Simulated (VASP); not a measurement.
Here is a VASP 6.6.1 calculation.

POSCAR

```
CaPd5
1.0
    5.1469988078      0.0000000000      0.0000000000
   -2.5734994039      4.4574317208      0.0000000000
    0.0000000000      0.0000000000      4.2240000000
Ca Pd
1 5
Direct
    0.0000000000      0.0000000000      0.0000000000
    0.5000000000      0.0000000000      0.5000000000
    0.5000000000      0.5000000000      0.5000000000
    0.0000000000      0.5000000000      0.5000000000
    0.3333333333      0.6666666667      0.0000000000
    0.6666666667      0.3333333333      0.0000000000
```

Contents of INCAR.step1:

```
SYSTEM = CaPd5
PREC     = Accurate       ! precision mode
ENCUT    = 520            ! plane-wave cutoff, eV
ISMEAR   = 0              ! smearing method
SIGMA    = 0.1            ! smearing width, eV
LREAL    = .False.        ! projectors in reciprocal space
LASPH    = .True.         ! aspherical terms in the spheres
NELM     = 100            ! most SCF steps
NBANDS   = 39             ! bands
GGA      = PE             ! functional
ALGO     = Normal         ! electronic algorithm
EDIFF    = 1E-4           ! SCF threshold, eV
LWAVE    = .True.         ! write WAVECAR
LCHARG   = .False.        ! write CHGCAR
```

Contents of INCAR.step2:

```
SYSTEM = CaPd5
PREC     = Accurate       ! precision mode
ENCUT    = 520            ! plane-wave cutoff, eV
EDIFF    = 1E-7           ! SCF threshold, eV
ISMEAR   = 0              ! smearing method
SIGMA    = 0.1            ! smearing width, eV
LREAL    = .False.        ! projectors in reciprocal space
LASPH    = .True.         ! aspherical terms in the spheres
NELM     = 100            ! most SCF steps
ALGO     = Normal         ! electronic algorithm
ISIF     = 2              ! what is computed and relaxed
LWAVE    = .False.        ! write WAVECAR
LCHARG   = .False.        ! write CHGCAR
METAGGA  = R2SCAN         ! meta-GGA
LMIXTAU  = .True.       
NBANDS   = 39             ! bands
ISTART   = 1
```

KPOINTS

```
regular mesh
0
Gamma
  6 6 4
  0 0 0
```

Potentials or basis: VASP PAW PBE potentials, release 64 (Ca_sv, Pd).

Run with:

```console
$ cat potpaw_PBE.64/Ca_sv/POTCAR potpaw_PBE.64/Pd/POTCAR > POTCAR
$ cp INCAR.step1 INCAR
$ mpirun -np 1 vasp_std > vasp.out
$ cp INCAR.step2 INCAR
$ mpirun -np 1 vasp_std > vasp.out
```

Task: Estimate the pressure.

Result: 18.5 GPa.

Task: Predict the band gap on the k mesh.

Result: Zero (band 30 reaches 9.09 eV, above the bottom of band 31 at 8.29 eV).

Stress tensor (GPa, compression positive):
```
15.85  0.00  0.00
 0.00 15.85  0.00
 0.00  0.00 23.94
```

Caveat: the k points lie up to 0.37 Å⁻¹ apart; the PAW data sets were made with another functional, which shifts forces and pressure a little.

The r2SCAN single point behind this (6 atoms in its input) took 4.2 min of wall time on one MPI rank of Intel Xeon Platinum 8375C (Ice Lake). The host was shared with other jobs.
